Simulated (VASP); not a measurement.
# NbB2 (P6/mmm) in VASP: single point with r2SCAN+D3(BJ)

Aim: the single point of NbB2 with r2SCAN+D3(BJ).

Program: VASP 6.6.1. These are calculated values, not measurements. Logs are shortened: lines on timing, memory, paths and dates and some standing lists are left out, and cuts for length are marked.

### Step 1. The structure

It takes space group P6/mmm (No. 191, hexagonal). The conventional cell has a = 3.086 Å, b = 3.086 Å, c = 3.306 Å, α = 90.00°, β = 90.00°, γ = 120.00°. Nb (site symmetry 6/mmm) is surrounded by 12 B at 2.43 Å. Around B (site symmetry -6m2) lie 3 B at 1.78 Å.

### Step 2. Single point, r2SCAN+D3(BJ)

The input, POSCAR:

```
NbB2
1.0
    3.0860000000      0.0000000000      0.0000000000
   -1.5430000000      2.6725543961      0.0000000000
    0.0000000000      0.0000000000      3.3060000000
Nb B
1 2
Direct
    0.0000000000      0.0000000000      0.0000000000
    0.3333333333      0.6666666667      0.5000000000
    0.6666666667      0.3333333333      0.5000000000
```

The input, INCAR.step1:

```
ALGO = Normal ; EDIFF = 1E-4
ENCUT = 520 ; GGA = PE
ISMEAR = 1 ; LASPH = True
LCHARG = False ; LREAL = False
LWAVE = True ; NBANDS = 16
NELM = 80 ; PREC = Accurate
SIGMA = 0.02
```

The input, INCAR.step2:

```
ALGO = Normal ; EDIFF = 1E-7
ENCUT = 520 ; ISIF = 2
ISMEAR = 1 ; ISTART = 1
IVDW = 12 ; LASPH = True
LCHARG = False ; LMIXTAU = True
LREAL = False ; LWAVE = False
METAGGA = R2SCAN ; NBANDS = 16
NELM = 80 ; PREC = Accurate
SIGMA = 0.02 ; VDW_A1 = 0.49484001
VDW_A2 = 5.73083694 ; VDW_S6 = 1.0
VDW_S8 = 0.78981345
```

The input, KPOINTS:

```
k-points
0
Gamma
  9 9 7
```

Potentials or basis: VASP PAW PBE potentials, release 64 (Nb_sv, B).

Started as:

```bash
$ cat potpaw_PBE.64/Nb_sv/POTCAR potpaw_PBE.64/B/POTCAR > POTCAR
$ cp INCAR.step1 INCAR
$ mpirun -np 1 vasp_std > vasp.out
$ cp INCAR.step2 INCAR
$ mpirun -np 1 vasp_std > vasp.out
```

OUTCAR:

```text
EDIFF = 1E-7
   ENCUT = 520
   ISIF = 2
   ISMEAR = 1
   ISTART = 1
   IVDW = 12
   LASPH = True
   LREAL = False
   METAGGA = R2SCAN
   NELM = 80
   PREC = Accurate
 IVDW          = 12

 ion  position               nearest neighbor table
   1  0.000  0.000  0.000-   2 2.43   3 2.43   2 2.43   3 2.43   3 2.43   3 2.43   2 2.43   2 2.43
                             3 2.43   3 2.43   2 2.43   2 2.43
   2  0.333  0.667  0.500-   3 1.78   3 1.78   3 1.78   1 2.43   1 2.43   1 2.43   1 2.43   1 2.43
                             1 2.43
   3  0.667  0.333  0.500-   2 1.78   2 1.78   2 1.78   1 2.43   1 2.43   1 2.43   1 2.43   1 2.43
                             1 2.43

  LATTYP: Found a hexagonal cell.
 ALAT       =     3.0860000000
 C/A-ratio  =     1.0712896954

  Lattice vectors:

 A1 = (   3.0860000000,   0.0000000000,   0.0000000000)
 A2 = (  -1.5430000000,   2.6725543961,   0.0000000000)
 A3 = (   0.0000000000,   0.0000000000,   3.3060000000)

Analysis of symmetry for initial positions (statically):
=====================================================================
 Subroutine PRICEL returns:
 Original cell was already a primitive cell.

 Routine SETGRP: Setting up the symmetry group for a
 hexagonal supercell.

 Subroutine GETGRP returns: Found 24 space group operations
 (whereof 24 operations were pure point group operations)
 out of a pool of 24 trial point group operations.

The static configuration has the point symmetry D_6h.

Analysis of symmetry for dynamics (positions and initial velocities):
=====================================================================
 Subroutine PRICEL returns:
 Original cell was already a primitive cell.

 Routine SETGRP: Setting up the symmetry group for a
 hexagonal supercell.

 Subroutine GETGRP returns: Found 24 space group operations
 (whereof 24 operations were pure point group operations)
 out of a pool of 24 trial point group operations.

The dynamic configuration has the point symmetry D_6h.

 Subroutine INISYM returns: Found 24 space group operations
 (whereof 24 operations are pure point group operations),
 and found     1 'primitive' translations

----------------------------------------------------------------------------------------

                                     Primitive cell

  volume of cell :      27.2662

  direct lattice vectors                    reciprocal lattice vectors
     3.086000000  0.000000000  0.000000000     0.324044070  0.187086931  0.000000000
    -1.543000000  2.672554396  0.000000000     0.000000000  0.374173862  0.000000000
     0.000000000  0.000000000  3.306000000     0.000000000  0.000000000  0.302480339

  length of vectors
     3.086000000  3.086000000  3.306000000     0.374173862  0.374173862  0.302480339

  position of ions in fractional coordinates (direct lattice)
     0.000000000  0.000000000  0.000000000
     0.333333333  0.666666667  0.500000000
     0.666666667  0.333333333  0.500000000

  ion indices of the primitive-cell ions
   primitive index   ion index
                 1           1
                 2           2
                 3           3

----------------------------------------------------------------------------------------

 KPOINTS: k-points

Automatic generation of k-mesh.
 Grid dimensions read from file:
 generate k-points for:    9    9    7

 Generating k-lattice:

  Cartesian coordinates                     Fractional coordinates (reciprocal lattice)
     0.036004897  0.020787437  0.000000000     0.111111111  0.000000000  0.000000000
     0.000000000  0.041574874  0.000000000     0.000000000  0.111111111  0.000000000
     0.000000000  0.000000000  0.043211477     0.000000000  0.000000000  0.142857143

  Length of vectors
     0.041574874  0.041574874  0.043211477

  Shift w.r.t. Gamma in fractional coordinates (k-lattice)
     0.000000000  0.000000000  0.000000000

 Subroutine IBZKPT returns following result:
 ===========================================

 Found     48 irreducible k-points:

 Following reciprocal coordinates:
            Coordinates               Weight
  0.000000  0.000000  0.000000      1.000000
  0.111111 -0.000000  0.000000      6.000000
  0.222222 -0.000000  0.000000      6.000000
  0.333333 -0.000000  0.000000      6.000000
  0.444444 -0.000000  0.000000      6.000000
  0.111111  0.111111  0.000000      6.000000
[... 16 lines left out ...]
  0.333333  0.222222  0.142857     24.000000
  0.333333  0.333333  0.142857      4.000000
 [... further k-points ...]
   k-points           NKPTS =     48   k-points in BZ     NKDIM =     48   number of bands    NBANDS=     16
   number of dos      NEDOS =    301   number of ions     NIONS =      3
   total plane-waves  NPLWV =  16128
   dimension x,y,z NGX =    24 NGY =   24 NGZ =   28
   dimension x,y,z NGXF=    48 NGYF=   48 NGZF=   56
   ions per type =               1   2
   NGX,Y,Z   is equivalent  to a cutoff of  12.93, 12.93, 14.08 a.u.
   NGXF,Y,Z  is equivalent  to a cutoff of  25.86, 25.86, 28.16 a.u.
 SYSTEM =  unknown system
   PREC   = accura    normal or accurate (medium, high low for compatibility)
   ISTART =      1    job   : 0-new  1-cont  2-samecut
   ICHARG =      0    charge: 1-file 2-atom 10-const
   ISPIN  =      1    spin polarized calculation?
   LNONCOLLINEAR =      F non collinear calculations
   LSORBIT =      F    spin-orbit coupling
   LASPH  =      T    aspherical Exc in radial PAW
   ENCUT  =  520.0 eV  38.22 Ry    6.18 a.u.   5.74  5.74  6.15*2*pi/ulx,y,z
   NELM   =     80;   NELMIN=  2; NELMDL=  0     # of ELM steps
   EDIFF  = 0.1E-06   stopping-criterion for ELM
   LREAL  =      F    real-space projection
   EDIFFG = 0.1E-05   stopping-criterion for IOM
   NSW    =      0    number of steps for IOM
   IBRION =     -1    ionic relax: 0-MD 1-quasi-New 2-CG
   NFREE  =      0    steps in history (QN), initial steepest desc. (CG)
   ISIF   =      2    stress and relaxation
   ISYM   =      2    0-nonsym 1-usesym 2-fastsym
   POTIM  = 0.5000    time-step for ionic-motion
   TEBEG  =    0.0;   TEEND  =   0.0 temperature during run
   PSTRESS=    0.0 pullay stress
   NELECT =      19.0000    total number of electrons
   NUPDOWN=      -1.0000    fix difference up-down
   EMIN   =  10.00;   EMAX   =-10.00  energy-range for DOS
   EFERMI =   0.00;   METHOD = LEGACY
   ISMEAR =     1;   SIGMA  =   0.02  broadening in eV -4-tet -1-fermi 0-gaus
   EFERMI_NEDOS =   21; number of points for ismear=-14 and -15
   IALGO  =     38    algorithm
   IMIX   =      4    mixing-type and parameters
     AMIX     =   0.40;   BMIX     =  1.00
     AMIX_MAG =   1.60;   BMIX_MAG =  1.00
  volume/ion in A,a.u.               =       9.09        61.33
  Fermi-wavevector in a.u.,A,eV,Ry     =   1.451390  2.742730 28.661138  2.106534
  Thomas-Fermi vector in A             =   2.568893
   LORBIT       =      0    0 simple, 1 ext, 2 COOP (PROOUT), +10 PAW based schemes
   METAGGA = R2SCAN    functional components
   LHFCALC =     F    Hartree Fock is set to
   AEXX    =    0.0000 exact exchange contribution
   IVDW    =    12    specifies the selected vdW correction
   LEPSILON=     F    determine dielectric tensor
   LRPA    =     F    only Hartree local field effects (RPA)
 non-spin polarized calculation
 Methfessel and Paxton  Order N= 1 SIGMA  =   0.02
  energy-cutoff  :      520.00
  volume of cell :       27.27
 maximum number of plane-waves:       747
 NGX is ok and might be reduce to    24
   NGX = 11   NGY = 11   NGZ = 13

 number of electron      19.0000002 magnetization

 Free energy of the ion-electron system (eV)
  ---------------------------------------------------
  ext. energy  EPLUGINS =         0.00000000
  ---------------------------------------------------
  free energy    TOTEN  =       -41.78588036 eV

  energy without entropy =      -41.78585574  energy(sigma->0) =      -41.78587215

 E-fermi :  12.8457     XC(G=0): -14.2528

 val. band max:       12.8287681990   @ k =   0.2222  -0.0000   0.2857
 cond. band min:      12.8502409735   @ k =   0.4444   0.1111   0.1429
 fundamental gap:      0.0214727745
 Fermi energy:        12.8457358910

 k-point     1 :       0.0000    0.0000    0.0000
  band No.  band energies     occupation
      1     -44.8401      2.00000
      2     -20.3050      2.00000
      3     -19.8324      2.00000
      4     -19.8324      2.00000
      5      -2.5032      2.00000
      6       8.2632      2.00000
[... 8 lines left out ...]
     15      17.3542      0.00000
     16      17.3583      0.00000

 k-point     2 :       0.1111   -0.0000    0.0000
  band No.  band energies     occupation
      1     -44.8281      2.00000
      2     -20.2879      2.00000
      3     -19.9352      2.00000
      4     -19.8551      2.00000
      5      -2.2324      2.00000
      6       7.5832      2.00000
[... 8 lines left out ...]
     15      18.4688      0.00000
     16      19.0062      0.00000

 k-point     3 :       0.2222   -0.0000    0.0000
  band No.  band energies     occupation
      1     -44.7977      2.00000
      2     -20.2443      2.00000
      3     -20.1885      2.00000
      4     -19.9123      2.00000
      5      -1.4681      2.00000
      6       6.1053      2.00000
[... 8 lines left out ...]
     15      19.4297      0.00000
     16      20.8643      0.00000

 k-point     4 :       0.3333   -0.0000    0.0000
  band No.  band energies     occupation
      1     -44.7628      2.00000
      2     -20.4658      2.00000
      3     -20.1942      2.00000
      4     -19.9764      2.00000
      5      -0.3218      2.00000
      6       4.4352      2.00000
[... 8 lines left out ...]
     15      20.4340      0.00000
     16      22.5256      0.00000
[... 324 lines left out ...]
 k-point    22 :       0.2222    0.2222    0.1429
  band No.  band energies     occupation
      1     -44.7428      2.00000
      2     -20.4663      2.00000
      3     -20.2392      2.00000
      4     -20.1102      2.00000
      5       0.4615      2.00000
      6       4.3708      2.00000
[... 8 lines left out ...]
     15      21.9861      0.00000
     16      22.9353      0.00000

 k-point    23 :       0.3333    0.2222    0.1429
  band No.  band energies     occupation
      1     -44.7253      2.00000
      2     -20.5262      2.00000
      3     -20.2196      2.00000
      4     -20.2117      2.00000
      5       1.7180      2.00000
      6       3.1525      2.00000
[... 8 lines left out ...]
     15      22.7842      0.00000
     16      23.1544      0.00000

 k-point    24 :       0.3333    0.3333    0.1429
  band No.  band energies     occupation
      1     -44.7192      2.00000
      2     -20.4034      2.00000
      3     -20.4034      2.00000
      4     -20.2028      2.00000
      5       2.7637      2.00000
      6       2.7637      2.00000
[... 8 lines left out ...]
     15      23.4089      0.00000
     16      23.9953      0.00000

 [... further k-points ...]

------------------------ aborting loop because EDIFF is reached ----------------------------------------

 Edisp (eV)   -0.64445

 E8    (eV) :    -0.2145

  FORCE on cell =-STRESS in cart. coord.  units (eV):
  Direction    XX          YY          ZZ          XY          YZ          ZX
  --------------------------------------------------------------------------------------
  -------------------------------------------------------------------------------------
  Total       0.00094     0.00094     0.38588     0.00000     0.00000     0.00000
  in kB       0.05525     0.05525    22.67432     0.00000     0.00000     0.00000
  external pressure =        7.59 kB  Pullay stress =        0.00 kB

 VOLUME and BASIS-vectors are now :
 -----------------------------------------------------------------------------
  energy-cutoff  :      520.00
  volume of cell :       27.27
      direct lattice vectors                 reciprocal lattice vectors
     3.086000000  0.000000000  0.000000000     0.324044070  0.187086931  0.000000000
    -1.543000000  2.672554396  0.000000000     0.000000000  0.374173862  0.000000000
     0.000000000  0.000000000  3.306000000     0.000000000  0.000000000  0.302480339

 POSITION                                       TOTAL-FORCE (eV/Angst)
 -----------------------------------------------------------------------------------
      0.00000      0.00000      0.00000        -0.000000      0.000000      0.000000
     -0.00000      1.78170      1.65300        -0.000000     -0.000000      0.000000
      1.54300      0.89085      1.65300         0.000000      0.000000     -0.000000
 -----------------------------------------------------------------------------------
    total drift:                               -0.000000      0.000000      0.000000

  FREE ENERGIE OF THE ION-ELECTRON SYSTEM (eV)
  ---------------------------------------------------
  free  energy   TOTEN  =       -42.4303262386 eV

  energy  without entropy=      -42.4303016223  energy(sigma->0) =      -42.43031803
```

Wall time 2.2 min (1 thread of AMD EPYC 7R13 (Zen 3), shared host); peak memory 0.14 GiB.

What came out:

* Free energy: -42.4303 eV
* Pressure: 0.8 GPa
* Band gap on the k mesh: none (metal or under the smearing width)
* Dispersion energy per atom: -0.215 eV

Caveat: the PAW data sets were made with another functional, which shifts forces and pressure a little; pairwise dispersion overbinds metals, which lowers pressure and volume.
